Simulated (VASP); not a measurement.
# AgAu3 (I4/mmm) in VASP: notebook

The runs below take AgAu3 through single point, with PBEsol.

Program: VASP 6.6.1. These are calculated values, not measurements. Logs are shortened: lines on timing, memory, paths and dates and some standing lists are left out, and cuts for length are marked.

### Step 1. The undisturbed crystal

The structure is tetragonal, space group I4/mmm (No. 139). The conventional cell has a = 4.105 Å, b = 4.105 Å, c = 8.309 Å, α = 90.00°, β = 90.00°, γ = 90.00°. Au (site symmetry 4/mmm) is surrounded by 4 Ag at 2.90 Å and 8 Au at 2.92 Å. Around Au (site symmetry -4m2) lie 8 Au at 2.90 to 2.92 Å and 4 Ag at 2.92 Å. Ag (site symmetry 4/mmm) is surrounded by 12 Au at 2.90 to 2.92 Å.

The cell comes from a database or a generator and needn't be the stable form of this composition.

### Step 2. Single point, PBEsol (volume scaled by 1.04)

INCAR

```
PREC = Accurate
ENCUT = 520
EDIFF = 1E-7
ISMEAR = -1
SIGMA = 0.05
LREAL = False
LASPH = True
NELM = 60
ALGO = Fast
ISIF = 2
LWAVE = False
LCHARG = False
GGA = PS
NBANDS = 30
```

KPOINTS

```
Automatic mesh
0
Gamma
  9 9 9
```

POSCAR

```
AgAu3
1.0
   -2.0794883088      2.0794883088      4.2090620514
    2.0794883088     -2.0794883088      4.2090620514
    2.0794883088      2.0794883088     -4.2090620514
Au Ag
3 1
Direct
    0.5000000000      0.5000000000      0.0000000000
    0.2500000000      0.7500000000      0.5000000000
    0.7500000000      0.2500000000      0.5000000000
    0.0000000000      0.0000000000      0.0000000000
```

Potentials or basis: VASP PAW PBE potentials, release 64 (Au, Ag).

Launch:

```bash
cat potpaw_PBE.64/Au/POTCAR potpaw_PBE.64/Ag/POTCAR > POTCAR
mpirun -np 1 vasp_std > vasp.out
```

OUTCAR:

```text
PREC = Accurate
   ENCUT = 520
   EDIFF = 1E-7
   ISMEAR = -1
   LREAL = False
   LASPH = True
   NELM = 60
   ISIF = 2
   GGA = PS

 ion  position               nearest neighbor table
   1  0.500  0.500  0.000-   4 2.94   4 2.94   4 2.94   4 2.94   2 2.96   2 2.96   3 2.96   3 2.96
                             3 2.96   2 2.96   3 2.96   2 2.96
   2  0.250  0.750  0.500-   3 2.94   3 2.94   3 2.94   3 2.94   4 2.96   4 2.96   1 2.96   1 2.96
                             4 2.96   1 2.96   4 2.96   1 2.96
   3  0.750  0.250  0.500-   2 2.94   2 2.94   2 2.94   2 2.94   1 2.96   1 2.96   4 2.96   4 2.96
                             4 2.96   1 2.96   4 2.96   1 2.96
   4  0.000  0.000  0.000-   1 2.94   1 2.94   1 2.94   1 2.94   3 2.96   3 2.96   2 2.96   2 2.96
                             3 2.96   2 2.96   3 2.96   2 2.96

  LATTYP: Found a body centered tetragonal cell.
 ALAT       =     4.1589766176
 C/A-ratio  =     2.0240854606

  Lattice vectors:

 A1 = (  -2.0794883088,   2.0794883088,   4.2090620514)
 A2 = (   2.0794883088,  -2.0794883088,   4.2090620514)
 A3 = (   2.0794883088,   2.0794883088,  -4.2090620514)

Analysis of symmetry for initial positions (statically):
=====================================================================
 Subroutine PRICEL returns:
 Original cell was already a primitive cell.

 Routine SETGRP: Setting up the symmetry group for a
 body centered tetragonal supercell.

 Subroutine GETGRP returns: Found 16 space group operations
 (whereof 16 operations were pure point group operations)
 out of a pool of 16 trial point group operations.

The static configuration has the point symmetry D_4h.

Analysis of symmetry for dynamics (positions and initial velocities):
=====================================================================
 Subroutine PRICEL returns:
 Original cell was already a primitive cell.

 Routine SETGRP: Setting up the symmetry group for a
 body centered tetragonal supercell.

 Subroutine GETGRP returns: Found 16 space group operations
 (whereof 16 operations were pure point group operations)
 out of a pool of 16 trial point group operations.

The dynamic configuration has the point symmetry D_4h.

 Subroutine INISYM returns: Found 16 space group operations
 (whereof 16 operations are pure point group operations),
 and found     1 'primitive' translations

----------------------------------------------------------------------------------------

                                     Primitive cell

  volume of cell :      72.8045

  direct lattice vectors                    reciprocal lattice vectors
    -2.079488309  2.079488309  4.209062051     0.000000000  0.240443766  0.118791311
     2.079488309 -2.079488309  4.209062051     0.240443766  0.000000000  0.118791311
     2.079488309  2.079488309 -4.209062051     0.240443766  0.240443766  0.000000000

  length of vectors
     5.134661294  5.134661294  5.134661294     0.268187584  0.268187584  0.340038835

  position of ions in fractional coordinates (direct lattice)
     0.500000000  0.500000000  0.000000000
     0.250000000  0.750000000  0.500000000
     0.750000000  0.250000000  0.500000000
     0.000000000  0.000000000  0.000000000

  ion indices of the primitive-cell ions
   primitive index   ion index
                 1           1
                 2           2
                 3           3
                 4           4

----------------------------------------------------------------------------------------

 KPOINTS: Automatic mesh

Automatic generation of k-mesh.
 Grid dimensions read from file:
 generate k-points for:    9    9    9

 Generating k-lattice:

  Cartesian coordinates                     Fractional coordinates (reciprocal lattice)
     0.000000000  0.026715974  0.013199035     0.111111111 -0.000000000  0.000000000
     0.026715974  0.000000000  0.013199035    -0.000000000  0.111111111  0.000000000
     0.026715974  0.026715974  0.000000000     0.000000000  0.000000000  0.111111111

  Length of vectors
     0.029798620  0.029798620  0.037782093

  Shift w.r.t. Gamma in fractional coordinates (k-lattice)
     0.000000000  0.000000000  0.000000000

 Subroutine IBZKPT returns following result:
 ===========================================

 Found     75 irreducible k-points:

 Following reciprocal coordinates:
            Coordinates               Weight
  0.000000  0.000000  0.000000      1.000000
  0.111111 -0.000000  0.000000      8.000000
  0.222222 -0.000000  0.000000      8.000000
  0.333333 -0.000000  0.000000      8.000000
  0.444444 -0.000000  0.000000      8.000000
  0.111111  0.111111  0.000000      8.000000
[... 16 lines left out ...]
 -0.333333  0.333333  0.000000      4.000000
  0.444444  0.444444  0.000000      8.000000
 [... further k-points ...]
   k-points           NKPTS =     75   k-points in BZ     NKDIM =     75   number of bands    NBANDS=     30
   number of dos      NEDOS =    301   number of ions     NIONS =      4
   total plane-waves  NPLWV =  64000
   dimension x,y,z NGX =    40 NGY =   40 NGZ =   40
   dimension x,y,z NGXF=    80 NGYF=   80 NGZF=   80
   ions per type =               3   1
   NGX,Y,Z   is equivalent  to a cutoff of  12.95, 12.95, 12.95 a.u.
   NGXF,Y,Z  is equivalent  to a cutoff of  25.90, 25.90, 25.90 a.u.
 SYSTEM =  unknown system
   PREC   = accura    normal or accurate (medium, high low for compatibility)
   ISTART =      0    job   : 0-new  1-cont  2-samecut
   ICHARG =      2    charge: 1-file 2-atom 10-const
   ISPIN  =      1    spin polarized calculation?
   LNONCOLLINEAR =      F non collinear calculations
   LSORBIT =      F    spin-orbit coupling
   LASPH  =      T    aspherical Exc in radial PAW
   ENCUT  =  520.0 eV  38.22 Ry    6.18 a.u.   9.55  9.55  9.55*2*pi/ulx,y,z
   NELM   =     60;   NELMIN=  2; NELMDL= -5     # of ELM steps
   EDIFF  = 0.1E-06   stopping-criterion for ELM
   LREAL  =      F    real-space projection
   EDIFFG = 0.1E-05   stopping-criterion for IOM
   NSW    =      0    number of steps for IOM
   IBRION =     -1    ionic relax: 0-MD 1-quasi-New 2-CG
   NFREE  =      0    steps in history (QN), initial steepest desc. (CG)
   ISIF   =      2    stress and relaxation
   ISYM   =      2    0-nonsym 1-usesym 2-fastsym
   POTIM  = 0.5000    time-step for ionic-motion
   TEBEG  =    0.0;   TEEND  =   0.0 temperature during run
   PSTRESS=    0.0 pullay stress
   NELECT =      44.0000    total number of electrons
   NUPDOWN=      -1.0000    fix difference up-down
   EMIN   =  10.00;   EMAX   =-10.00  energy-range for DOS
   EFERMI =   0.00;   METHOD = LEGACY
   ISMEAR =    -1;   SIGMA  =   0.05  broadening in eV -4-tet -1-fermi 0-gaus
   EFERMI_NEDOS =   21; number of points for ismear=-14 and -15
   IALGO  =     68    algorithm
   IMIX   =      4    mixing-type and parameters
     AMIX     =   0.40;   BMIX     =  1.00
     AMIX_MAG =   1.60;   BMIX_MAG =  1.00
  volume/ion in A,a.u.               =      18.20       122.83
  Fermi-wavevector in a.u.,A,eV,Ry     =   1.384118  2.615603 26.065787  1.915781
  Thomas-Fermi vector in A             =   2.508652
   LORBIT       =      0    0 simple, 1 ext, 2 COOP (PROOUT), +10 PAW based schemes
   GGA     = PS    functional components
   LHFCALC =     F    Hartree Fock is set to
   AEXX    =    0.0000 exact exchange contribution
   IVDW    =     0    specifies the selected vdW correction
   LEPSILON=     F    determine dielectric tensor
   LRPA    =     F    only Hartree local field effects (RPA)
 non-spin polarized calculation
 RMM-DIIS sequential band-by-band and
  energy-cutoff  :      520.00
  volume of cell :       72.80
 maximum number of plane-waves:      1987
 NGX is ok and might be reduce to    40
   NGX = 19   NGY = 19   NGZ = 19

 number of electron      44.0000002 magnetization

 Free energy of the ion-electron system (eV)
  ---------------------------------------------------
  ext. energy  EPLUGINS =         0.00000000
  ---------------------------------------------------
  free energy    TOTEN  =       -15.08856197 eV

  energy without entropy =      -15.08005691  energy(sigma->0) =      -15.08430944

 E-fermi :   7.8834     XC(G=0): -12.3816

 val. band max:        7.8701776393   @ k =  -0.4444  -0.4444   0.1111
 cond. band min:       7.9205623717   @ k =  -0.4444  -0.4444   0.1111
 fundamental gap:      0.0503847324
 Fermi energy:         7.8833664576

 k-point     1 :       0.0000    0.0000    0.0000
  band No.  band energies     occupation
      1      -0.8276      2.00000
      2       1.6528      2.00000
      3       1.8915      2.00000
      4       2.5195      2.00000
      5       2.5966      2.00000
      6       3.2388      2.00000
[... 22 lines left out ...]
     29      14.3451      0.00000
     30      16.4124      0.00000

 k-point     2 :       0.1111   -0.0000    0.0000
  band No.  band energies     occupation
      1      -0.6630      2.00000
      2       1.7470      2.00000
      3       1.9709      2.00000
      4       2.5385      2.00000
      5       2.6063      2.00000
      6       2.9763      2.00000
[... 22 lines left out ...]
     29      14.9715      0.00000
     30      17.3811      0.00000

 k-point     3 :       0.2222   -0.0000    0.0000
  band No.  band energies     occupation
      1      -0.1867      2.00000
      2       2.0152      2.00000
      3       2.2036      2.00000
      4       2.4572      2.00000
      5       2.6572      2.00000
      6       2.8209      2.00000
[... 22 lines left out ...]
     29      16.1051      0.00000
     30      17.2689      0.00000

 k-point     4 :       0.3333   -0.0000    0.0000
  band No.  band energies     occupation
      1       0.5394      2.00000
      2       2.4023      2.00000
      3       2.4241      2.00000
      4       2.5714      2.00000
      5       2.6392      2.00000
      6       2.7608      2.00000
[... 22 lines left out ...]
     29      16.5117      0.00000
     30      17.6538      0.00000

 k-point     5 :       0.4444   -0.0000    0.0000
  band No.  band energies     occupation
      1       1.3566      2.00000
      2       2.2505      2.00000
      3       2.6387      2.00000
      4       2.8005      2.00000
      5       2.8138      2.00000
      6       2.9676      2.00000
[... 22 lines left out ...]
     29      18.0949      0.00000
     30      18.9620      0.00000
[... 526 lines left out ...]
     29      17.9844      0.00000
     30      20.0523      0.00000

 k-point    22 :      -0.4444    0.3333   -0.0000
  band No.  band energies     occupation
      1       1.5743      2.00000
      2       1.6318      2.00000
      3       1.9607      2.00000
      4       2.6212      2.00000
      5       3.1098      2.00000
      6       3.1915      2.00000
[... 22 lines left out ...]
     29      18.0057      0.00000
     30      20.3287      0.00000

 k-point    23 :      -0.3333    0.3333    0.0000
  band No.  band energies     occupation
      1       1.1793      2.00000
      2       1.8336      2.00000
      3       2.0023      2.00000
      4       2.4304      2.00000
      5       3.1311      2.00000
      6       3.1489      2.00000
[... 22 lines left out ...]
     29      19.6663      0.00000
     30      21.0126      0.00000

 k-point    24 :       0.4444    0.4444    0.0000
  band No.  band energies     occupation
      1       1.3949      2.00000
      2       1.5595      2.00000
      3       2.3608      2.00000
      4       2.6603      2.00000
      5       3.1826      2.00000
      6       3.2129      2.00000
[... 22 lines left out ...]
     29      17.7732      0.00000
     30      18.2325      0.00000

 [... further k-points ...]
[... 5 lines left out ...]
  --------------------------------------------------------------------------------------
  -------------------------------------------------------------------------------------
  Total       -4.4544740     -4.4544740     -4.6291604      0.0000000     -0.0000000      0.0000000
  in kB      -98.0276793    -98.0276793   -101.8719282      0.0000000     -0.0000000      0.0000000
  external PRESSURE =     -99.3090956 kB  Pullay stress =       0.0000000 kB

 VOLUME and BASIS-vectors are now :
 -----------------------------------------------------------------------------
  energy-cutoff  :      520.00
  volume of cell :       72.80
      direct lattice vectors                 reciprocal lattice vectors
    -2.079488309  2.079488309  4.209062051     0.000000000  0.240443766  0.118791311
     2.079488309 -2.079488309  4.209062051     0.240443766  0.000000000  0.118791311
     2.079488309  2.079488309 -4.209062051     0.240443766  0.240443766  0.000000000

 POSITION                                       TOTAL-FORCE (eV/Angst)
 -----------------------------------------------------------------------------------
      0.00000      0.00000      4.20906         0.000000     -0.000000     -0.000000
      2.07949      0.00000      2.10453        -0.000000     -0.000000     -0.000000
      0.00000      2.07949      2.10453        -0.000000      0.000000      0.000000
      0.00000      0.00000      0.00000         0.000000     -0.000000     -0.000000
 -----------------------------------------------------------------------------------
    total drift:                               -0.000000     -0.000000      0.000000

  FREE ENERGIE OF THE ION-ELECTRON SYSTEM (eV)
  ---------------------------------------------------
  free  energy   TOTEN  =       -15.0885619679 eV

  energy  without entropy=      -15.0800569130  energy(sigma->0) =      -15.08430944
```

Wall time 3.1 min (1 thread of Intel Xeon Platinum 8488C (Sapphire Rapids), shared host); peak memory 0.33 GiB.

Results:

| Item | Value |
| --- | --- |
| Free energy | -15.0886 eV |
| Pressure | -9.9 GPa |
| Band gap on the k mesh | none (metal or under the smearing width) |

Levels at points of the mesh, in eV from the Fermi level:
```csv
k point,band 18,band 19,band 20,band 21,band 22,band 23,band 24,band 25,band 26,band 27
"(0.00, 0.00, 0.00)",-2.00,-1.79,-1.79,-1.49,1.25,4.60,4.61,5.84,5.84,6.29
```

Caveat: the PAW data sets were made with another functional, which shifts forces and pressure a little. Spin-orbit coupling is left out, which matters for the levels of Au.

### Step 3. Single point, PBEsol (volume scaled by 1.06)

INCAR

```
ALGO = Fast
EDIFF = 1E-7
ENCUT = 520
GGA = PS
ISIF = 2
ISMEAR = -1
LASPH = True
LCHARG = False
LREAL = False
LWAVE = False
NBANDS = 30
NELM = 100
PREC = Accurate
SIGMA = 0.05
```

KPOINTS

```
k-points
0
Gamma
  9 9 9
```

POSCAR

```
AgAu3
1.0
   -2.0927338144      2.0927338144      4.2358720867
    2.0927338144     -2.0927338144      4.2358720867
    2.0927338144      2.0927338144     -4.2358720867
Au Ag
3 1
Direct
    0.5000000000      0.5000000000      0.0000000000
    0.2500000000      0.7500000000      0.5000000000
    0.7500000000      0.2500000000      0.5000000000
    0.0000000000      0.0000000000      0.0000000000
```

Potentials or basis: VASP PAW PBE potentials, release 64 (Au, Ag).

Launch:

```bash
cat potpaw_PBE.64/Au/POTCAR potpaw_PBE.64/Ag/POTCAR > POTCAR
mpirun -np 1 vasp_std > vasp.out
```

It took 3.2 min on 1 thread of Intel Xeon Platinum 8488C (Sapphire Rapids), shared host; peak memory 0.34 GiB.

It converged, with:

```
Free energy            : -14.9949 eV
Pressure               : -11.7 GPa
Band gap on the k mesh : none (metal or under the smearing width)
```

Stress tensor (GPa, compression positive):
```
-11.57   0.00   0.00
  0.00 -11.57   0.00
  0.00   0.00 -11.98
```

Levels at points of the mesh, in eV from the Fermi level:
| k point | band 19 | band 20 | band 21 | band 22 | band 23 | band 24 | band 25 | band 26 |
| --- | --- | --- | --- | --- | --- | --- | --- | --- |
| (0.00, 0.00, 0.00) | -1.79 | -1.79 | -1.49 | 1.29 | 4.49 | 4.49 | 5.78 | 5.78 |

Caveat: the PAW data sets were made with another functional, which shifts forces and pressure a little. Spin-orbit coupling is left out, which matters for the levels of Au.
